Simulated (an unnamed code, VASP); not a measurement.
# TmSb: VASP beside the unnamed code, part 2 of 2

One calculation is typed for both programs; each brings its own data sets and cutoff. How far apart do they land?  The cell comes out of the VASP series on this material, whose earlier steps may have relaxed, scaled or displaced it; both programs get it as it stands.

VASP 6.6.1 and the unnamed code.

So far: Starting point; VASP: relaxation of cell and atoms, LDA, DFT+U.

In doubt: a part-filled 4f shell, where there is one, can sit in one of many states, so energies may not be the lowest and differences between runs may mislead; derivatives with an open 4f shell can jump between states, which bears on forces and vibrations.

**3. The unnamed code: relaxation of cell and atoms, LDA, DFT+U**

Level of this step: the unnamed code beside VASP: Kohn-Sham DFT, plane waves, LDA, DFT+U (unnamed code).

The unnamed code runs on its default PAW (the set named soft_2) files.

The same cell, functional (in two slightly different forms), mesh and smearing now go to the unnamed code, which takes its cutoff from its data sets.

Contents of input.yaml:

```yaml
crystal:
  lattice:
    - [0.0, 3.0376726779, 3.0376726779]
    - [3.0376726779, 0.0, 3.0376726779]
    - [3.0376726779, 3.0376726779, 0.0]
  atoms:
    - { symbol: Tm, position: [0.5, 0.5, 0.5], spin: 2.0 }
    - { symbol: Sb, position: [0.0, 0.0, 0.0] }
hamiltonian:
  xc: lda
  pseudopotentials: { kind: paw }
  hubbard: { sites: [{ species: Tm, l: f, u_eff: 7.0 }] }
magnetization:
  spin_polarized: true
kpoints:
  mp_grid: { grid: [6, 6, 6] }
scf:
  occupations: { method: gaussian, width: 0.05 }
relax:
  f_tol: 0.01
  max_steps: 60
  cell: { stress_tol: 0.05 }
output:
  forces: true
  stress: true
  write_density: true
  write_potential: true
  elf: true
  volumetric_format: npy
```

Started as:

```
$ dft run input.yaml --threads 4 --pin off --max-ram 9216MiB --backend cpu --events-out ev --progress --plain --runs-dir out
```

Numbers of over 12 decimals in the logs are rounded to 6 here.

Log:

```text
Tm: projections on atomic orbitals take those of the free atom [Kr 4d10] 4f13 5s2 5p6 5d0 6s2, of charge +0.00 (hamiltonian.pseudopotentials.projection_atoms); the dataset's partial waves leave at most 2.0e-4 of an orbital's norm unspanned inside its sphere
Sb: projections on atomic orbitals take those of the free atom [Kr] 4d10 5s2 5p3, of charge +0.00 (hamiltonian.pseudopotentials.projection_atoms); the dataset's partial waves leave at most 3.6e-6 of an orbital's norm unspanned inside its sphere
Engine: dft, aarch64-unknown-linux-gnu
Pseudopotentials: kind: paw
Pseudopotential: Tm, paw, valence charge 23, recommended cutoff 420 eV (normal), Tm.paw
Pseudopotential: Sb, paw, valence charge 15, recommended cutoff 420 eV (normal), Sb.paw
Functional definition: SPW92
  exchange = slater_x
  correlation = pw_c
Crystal: 2 atoms, lattice volume = 56.060 Å³
Basis set: ecut = 420 eV, 1067 PW (Γ)
Bands: 24, of which v1, the nominal top of the filled ones, is band 19 counted from 1 (18 counted from 0)
Symmetry: 48 space group operations
Space group: Fm-3m (ITA 225), of the structure as read, at distance tolerance 3.8e-5 Å
Magnetic group: BNS 225.116 (UNI 1618), of the structure as read, at distance tolerance 3.8e-5 Å
k-points: 16 of 216
Non-local potential: Tm, projectors of the file, l = 0: 3, l = 1: 2, l = 2: 2, l = 3: 3
Non-local potential: Sb, projectors of the file, l = 0: 2, l = 1: 2, l = 2: 2, l = 3: 2
PAW form: soft (Blöchl's): semilocal exchange-correlation on the pseudo side does not see the compensation charge
PAW frozen core: Tm, regenerated for the run's functional, and the local potential with it (the file was generated under x = pbe(κ = 0.804, μ = 0.219515), c = pbe(β = 0.066725))
PAW frozen core: Sb, regenerated for the run's functional, and the local potential with it (the file was generated under x = pbe(κ = 0.804, μ = 0.219515), c = pbe(β = 0.066725))
PAW one-centre angular grid: Tm, 590 points (default); XC on 64 Gauss nodes
PAW one-centre angular grid: Sb, 590 points (default); XC on 64 Gauss nodes
Initial density: superposition of atomic densities (chi_scale 0.1, normalization cell, long waves kept (reshape's long-wave potential 0.00 eV rms))
Starting moments: Σ|m| = 2 μB on 1 of 2 sites
Initial wavefunctions: pseudopotential atomic-orbital guess
Functional: x = slater, c = lda
SCF iter   1: F=—  HF=-19021.621013 eV  |F-HF|=—  |Δ(HF+E_count)|=         —  Δρ=2.31e-1 (↑3.73e-2 ↓2.31e-1)  dr2=3.27e1  dr2_m=5.36e0  M=0.348 μB ∫|m|=0.348 μB  β_m=0.30  ethr=3.10e-3  ⟨swp⟩=5.6  Hψ=3180  notcnv=0
preconditioner: auto → none  [insulator: Δε(μ)=0.060 eV  Ē_g=16.905 eV  σ=0.050 eV  W_gap=0.50  n_scr=14 (ndim 8)  ℏωp=29.8 eV  f_vac=0.000  D(μ)=2.42/eV (n_scr^D=14)  ε∞_Penn≈4.1]
SCF iter   2: F=—  HF=-19037.492033 eV  |F-HF|=—  |Δ(HF+E_count)|=    1.59e1  Δρ=9.30e-1 (↑1.26e-1 ↓9.30e-1)  dr2=4.24e2  dr2_m=8.62e1  M=6.476 μB ∫|m|=6.504 μB  β_m=1.00  ethr=3.10e-3  ⟨swp⟩=6.2  Hψ=7185  notcnv=0
automatic band count: the SCF goes on with 28 bands, as 24 were too few: the levels above may hold too much charge
preconditioner: auto → Kerker (q_TF=auto, 2.557 Å⁻¹)  [metal: Δε(μ)=0.016 eV  Ē_g=11.115 eV  σ=0.050 eV  W_gap=0.18  n_scr=14 (ndim 8)  ℏωp=25.3 eV  f_vac=0.000  D(μ)=1.68/eV (n_scr^D=14)]
spin=Collinear: Kerker preconditioning applied to the charge; magnetization (m = ρ↑ − ρ↓) channel mixes plain (no charge-response kernel on spin).
SCF iter   3: F=—  HF=-19000.537450 eV  |F-HF|=—  |Δ(HF+E_count)|=    3.70e1  Δρ=4.97e-1 (↑3.53e-1 ↓4.97e-1)  dr2=1.01e1  dr2_m=9.28e1  M=0.892 μB ∫|m|=1.096 μB  β_m=0.30  ethr=3.10e-3  ⟨swp⟩=5.0  Hψ=3241  notcnv=0  defer=105
SCF iter   4: F=—  HF=-19006.813691 eV  |F-HF|=—  |Δ(HF+E_count)|=    6.28e0  Δρ=2.43e-1 (↑2.43e-1 ↓1.26e-1)  dr2=6.39e0  dr2_m=1.74e1  M=1.998 μB ∫|m|=2.052 μB  β_m=0.30  ethr=3.10e-3  ⟨swp⟩=3.7  Hψ=2246  notcnv=0  defer=76
SCF iter   5: F=—  HF=-19010.832809 eV  |F-HF|=—  |Δ(HF+E_count)|=    4.02e0  Δρ=2.25e-1 (↑1.80e-1 ↓2.25e-1)  dr2=9.43e-1  dr2_m=2.11e1  M=1.279 μB ∫|m|=1.319 μB  β_m=0.30  ethr=3.10e-3  ⟨swp⟩=3.4  Hψ=2005  notcnv=0  defer=74
SCF iter   6: F=—  HF=-19013.582225 eV  |F-HF|=—  |Δ(HF+E_count)|=    2.75e0  Δρ=1.28e-1 (↑1.28e-1 ↓5.75e-2)  dr2=2.38e0  dr2_m=4.37e0  M=1.713 μB ∫|m|=1.750 μB  β_m=0.30  ethr=2.48e-3  ⟨swp⟩=2.9  Hψ=2139  notcnv=0  defer=72
SCF iter   7: F=—  HF=-19015.749315 eV  |F-HF|=—  |Δ(HF+E_count)|=    2.17e0  Δρ=9.61e-2 (↑9.61e-2 ↓3.98e-2)  dr2=1.45e0  dr2_m=2.35e0  M=1.713 μB ∫|m|=1.735 μB  β_m=0.30  ethr=2.48e-3  ⟨swp⟩=2.6  Hψ=1675  notcnv=0  defer=72
SCF iter   8: F=—  HF=-19016.432328 eV  |F-HF|=—  |Δ(HF+E_count)|=   6.83e-1  Δρ=7.08e-2 (↑7.08e-2 ↓5.08e-2)  dr2=1.56e-1  dr2_m=1.90e0  M=1.583 μB ∫|m|=1.597 μB  β_m=0.30  ethr=2.48e-3  ⟨swp⟩=2.8  Hψ=1585  notcnv=0  defer=72
Mixer restart at iter 8: flushing history
spin-set hold released at iteration 8 (site moments contracting): the magnetisation degrees of freedom join the quasi-Newton model from the next iteration; the mixer history was flushed
[...]
k-point 1 ↑: bands = [... 15 lower, 8.2281, 8.2281, 10.0753, 10.9919, 10.9919, 13.4794, 13.6528, 13.6528, ... 5 higher]
  k-point 2 ↑: bands = [... 15 lower, 8.3058, 8.3058, 8.5421, 9.9589, 9.9589, 13.8802, 14.6863, 14.6863, ... 5 higher]
  k-point 15 ↓: bands = [... 15 lower, 9.1282, 9.1492, 9.4413, 9.5353, 13.2776, 14.5594, 15.7233, 15.8937, ... 5 higher]
Occupation matrices written to <dir>
--- The result so far, ahead of a search for a lower minimum behind the relaxation; the run's own can be another ---
--- Relaxed structure (6 steps of the walk, 6 accepted, 2 SCFs on fresh bases) ---
  F+E_penalty+E_count = -19018.95299306 eV   max|allowed force component| = 3.090e-29 eV/Å   (the final SCF, on the basis selected at the relaxed cell)
  cell:  # Å, volume = 57.6770 Å³
    - [0, 3.066604, 3.066604]
    - [3.066604, 0, 3.066604]
    - [3.066604, 3.066604, 0]
  atoms:
    - { symbol: Tm, position: [0.5, 0.5, 0.5] }
    - { symbol: Sb, position: [0, 0, 0] }
--- Search for a lower minimum behind the relaxation: the rows below count on from the relaxation's ---
Stability of the state it starts from, as read at its close in the collinear treatment: not read negative (Ritz values of 1 − χ₀K, real part plus size of imaginary part, from 0.84 to 0.98, by its mixing steps under the symmetry group of the SCF that read it); its run was given moments
iter 1 solved again at ethr=1.38e-7 eV; its pass at ethr=3.10e-3 eV (dr2=5.23e-5 eV) is discarded
SCF iter   1: F=—  HF=-19018.952993 eV  |F-HF|=—  |Δ(HF+E_count)|=         —  Δρ=1.06e-6 (↑1.06e-6 ↓8.24e-7)  dr2=1.59e-9  dr2_m=1.35e-11  M=1.178 μB ∫|m|=1.196 μB  β_m=0.30  ethr=1.38e-7  ⟨swp⟩=4.0  Hψ=7029  notcnv=0
eigensolver tolerance schedule: the retry pair's looser diagonalisation over-reported the residual by 32905.03 of it (diagonalisation noise at an unbounded share of the residual, at the tolerance the schedule requests for it); recorded, not acted on — ethr = c·dr2/N_el stays at c = 1.0e-1
preconditioner: auto → Kerker (q_TF=auto, 2.545 Å⁻¹)  [metal: Δε(μ)=0.043 eV  Ē_g=18.794 eV  σ=0.050 eV  W_gap=0.42  n_scr=14 (ndim 8)  ℏωp=29.3 eV  f_vac=0.000  D(μ)=2.37/eV (n_scr^D=14)]
spin=Collinear: Kerker preconditioning applied to the charge; magnetization (m = ρ↑ − ρ↓) channel mixes plain (no charge-response kernel on spin).
SCF iter   2: F=-19018.952993 eV  HF=-19018.952993 eV  |F-HF|=7.49e-10  |Δ(HF+E_count)|=   1.09e-7  Δρ=7.25e-7 (↑4.80e-7 ↓7.25e-7)  dr2=6.03e-10  dr2_m=1.14e-11  M=1.178 μB ∫|m|=1.196 μB  ethr=4.18e-12  ⟨swp⟩=5.7  Hψ=3610  notcnv=0
SCF 1 converged in 2 iterations: F = -19018.952993 eV  dr2 = 6.03e-10
iter 1 solved again at ethr=1.59e-12 eV; its pass at ethr=2.63e-6 eV (dr2=6.03e-10 eV) is discarded
SCF iter   1: F=—  HF=-19018.952993 eV  |F-HF|=—  |Δ(HF+E_count)|=         —  Δρ=7.25e-7 (↑4.80e-7 ↓7.25e-7)  dr2=6.02e-10  dr2_m=1.14e-11  M=1.178 μB ∫|m|=1.196 μB  ethr=1.59e-12  ⟨swp⟩=1.3  Hψ=10660  notcnv=0
spin=Collinear: Kerker preconditioning applied to the charge; magnetization (m = ρ↑ − ρ↓) channel mixes plain (no charge-response kernel on spin).
SCF iter   2: F=—  HF=-19018.952988 eV  |F-HF|=—  |Δ(HF+E_count)|=   4.99e-6  Δρ=4.16e-5 (↑2.04e-5 ↓4.16e-5)  dr2=1.67e-6  dr2_m=7.31e-8  M=1.178 μB ∫|m|=1.196 μB  ethr=2.63e-6  ⟨swp⟩=1.6  Hψ=6937  notcnv=0
SCF iter   3: F=-19018.952993 eV  HF=-19018.952993 eV  |F-HF|=2.59e-8  |Δ(HF+E_count)|=   4.95e-6  Δρ=5.49e-6 (↑2.75e-6 ↓5.49e-6)  dr2=2.68e-8  dr2_m=1.04e-9  M=1.178 μB ∫|m|=1.196 μB  ethr=2.63e-10  ⟨swp⟩=2.6  Hψ=5751  notcnv=0
SCF converged after 8 iterations
Magnetization: 1.1779 μB (19.5890 up, 18.4110 down)
Absolute magnetization: 1.1839 μB (∫|ρ↑−ρ↓|, with the PAW one-centre terms)
Spin contamination: 0.0052 ħ² per cell (⟨S²⟩ above its minimum at these occupations)
Per-site moments (μB) at R_I (Å): [(1.072834, 1.264974), (0.047738, 1.264974)]
Free energy (F): -19018.952993 eV
Harris-Foulkes:  -19018.952993 eV  (|F-HF|=7.28e-12)
Internal energy: -19018.950029 eV  (E = F + TS)
E sigma→0 (E₀):  -19018.951511 eV
Entropy (-TS):   -0.002965 eV (-1.482 meV/atom)
Fermi energy:    10.241163 eV
--- Per-component energies (eV) ---
  E_band       = -157.213557
  E_kinetic    = 561.798432
  E_local      = -7812.642106  (includes V_loc(G=0)·N_el)
  E_nonlocal   = 1890.951361
  E_hartree    = 3359.678705
  E_xc         = -301.987244
  E_vxc        = -291.748341  (∫ρ·V_xc dr)
  E_hubbard    = 0.396702  (on-site DFT+U / exact-exchange correction)
  E_vhub       = -44.304844  (the Hubbard potential's part of the band-sum identity)
  E_paw        = -11778.868215  (= ΣΔE_a)
  E_vpaw       = -1180.625412  (= ΣTr[D̂ρ^β])
  E_aug_tail   = 0.000017  (compensation charges beyond the density's cutoff)
  E_ewald      = -4940.864278
  E_core_change = 2.586597  (= ΣΔE_core)
  E_smearing   = -0.002965  (= −TS)
  E_closure    = 0.000000  (closes the sum)
  Σ components = -19018.952993   (vs F -19018.952993, Δ=0.00e0)
--- Forces (eV/Å), atoms counted from 1 ---
  atom   1  Tm     0.00000000    -0.00000000    -0.00000000
  atom   2  Sb    -0.00000000     0.00000000     0.00000000
  max |Σ_I F_I| component: 5.60e-29 eV/Å
--- Stress (GPa, compression-positive) ---
        0.002060       0.000000       0.000000
        0.000000       0.002060      -0.000000
        0.000000      -0.000000       0.002060
  P = ⅓ Tr σ = 0.0021 GPa (0.021 kbar)
--- Band table (eV; the first three rows and the last of 32) ---
  k-point 0 ↑: bands = [... 15 lower, 8.2136, 8.2136, 11.9690, 11.9690, 11.9690, 13.1581, 13.1581, 13.1581, ... 5 higher]
  k-point 1 ↑: bands = [... 15 lower, 8.2281, 8.2281, 10.0753, 10.9919, 10.9919, 13.4794, 13.6528, 13.6528, ... 5 higher]
  k-point 2 ↑: bands = [... 15 lower, 8.3058, 8.3058, 8.5421, 9.9589, 9.9589, 13.8802, 14.6863, 14.6863, ... 5 higher]
  k-point 15 ↓: bands = [... 15 lower, 9.1282, 9.1492, 9.4413, 9.5353, 13.2776, 14.5594, 15.7233, 15.8937, ... 5 higher]
--- Relaxed structure (6 steps of the walk, 6 accepted, 2 SCFs on fresh bases) ---
  F+E_penalty+E_count = -19018.95299306 eV   max|allowed force component| = 3.090e-29 eV/Å   (the final SCF, on the basis selected at the relaxed cell)
  cell:  # Å, volume = 57.6770 Å³
    - [0, 3.066604, 3.066604]
    - [3.066604, 0, 3.066604]
    - [3.066604, 3.066604, 0]
  atoms:
    - { symbol: Tm, position: [0.5, 0.5, 0.5] }
    - { symbol: Sb, position: [0, 0, 0] }
```

Elapsed: 76 s, on 4 threads of Arm Neoverse N1, shared host; peak memory 0.62 GiB.

**4. Differences**

Known differences besides the PAW data sets themselves: U acts on the PAW sphere in VASP and on atomic orbitals in the unnamed code, so only states and trends compare; the two LDA forms differ slightly; both relaxations stop at a tolerance, which leaves soft axes loose, and VASP keeps its plane-wave basis; the data sets hold 38 valence electrons in the unnamed code (default PAW (the set named soft_2) files) and 28 in VASP; the cutoff is 420 eV in the unnamed code and 450 eV in VASP; the unnamed code makes its cores anew for this functional, VASP keeps those of its PBE data sets; the unnamed code adds a Pulay correction to the stress that steers its cell, VASP none; site moments are counted in spheres of each program's own size. Total energies have different zeros and are not compared.

The two programs side by side:

```csv
quantity,unnamed code,VASP,difference
volume (Å³),57.68,55.99,+3.01 %
"edge a after relaxation, in the typed setting (Å)",4.337,4.294,+0.99 %
total moment (μB),1.18,1.64,-0.46
moment on Tm1 (μB),1.07,1.54,-0.46
```

By their total or site moments the two runs ended in different magnetic states; the other differences may follow from that, so they don't measure the programs' precision. The walks stopped with 0.00 GPa left in the unnamed code and 0.02 GPa in VASP; each walk ends within a tolerance, so the volume difference is uncertain by about these residues over the bulk modulus, most in soft cells.

A further unnamed-code single point at VASP's end cell gives 1.42 GPa where VASP has 0.02 GPa.

**5. Further runs**

The difference is large enough to ask for its cause, so further runs change the set-up of one program at a time, as the table lists.

```csv
run,difference in moment on Tm1 (μB)
as above,-0.46
"a start from the moments at which VASP ended, with the unnamed code's search for lower states switched off",-0.46
```

The further unnamed-code run took 8.2 s on 4 threads of Arm Neoverse N1, shared host.

**6. What came out**

```yaml
difference_in_moment_on_tm1_relaxation_of_cell_and_atoms_lda_dft_u: -0.46 μB
```

**Reading.** The difference in moment on Tm1 is -0.46 μB (relaxation of cell and atoms, LDA, DFT+U). The runs ended with unlike moments, so this pair says little about numerical agreement. A pressure difference of 1.40 GPa at VASP's end cell goes with 3.0 % of volume. For relaxation of cell and atoms, LDA, DFT+U: no further run halves the difference in moment on Tm1; only the unnamed code's side was varied. How closely two codes agree says nothing of how well the functional describes the real material.

[Lines on the potential files, build, host, timing and source positions are cut from VASP's logs without a mark.]

[Logs are printed without paths, hosts, clocks, repeated set-up lines and the standing remarks that a program may print on its own settings, such as how far it seeks lower states.]

[Hosts, paths, dates, database ids (printed as entryN), source tags and the programs' standing remarks are cut or masked in the printed files.]
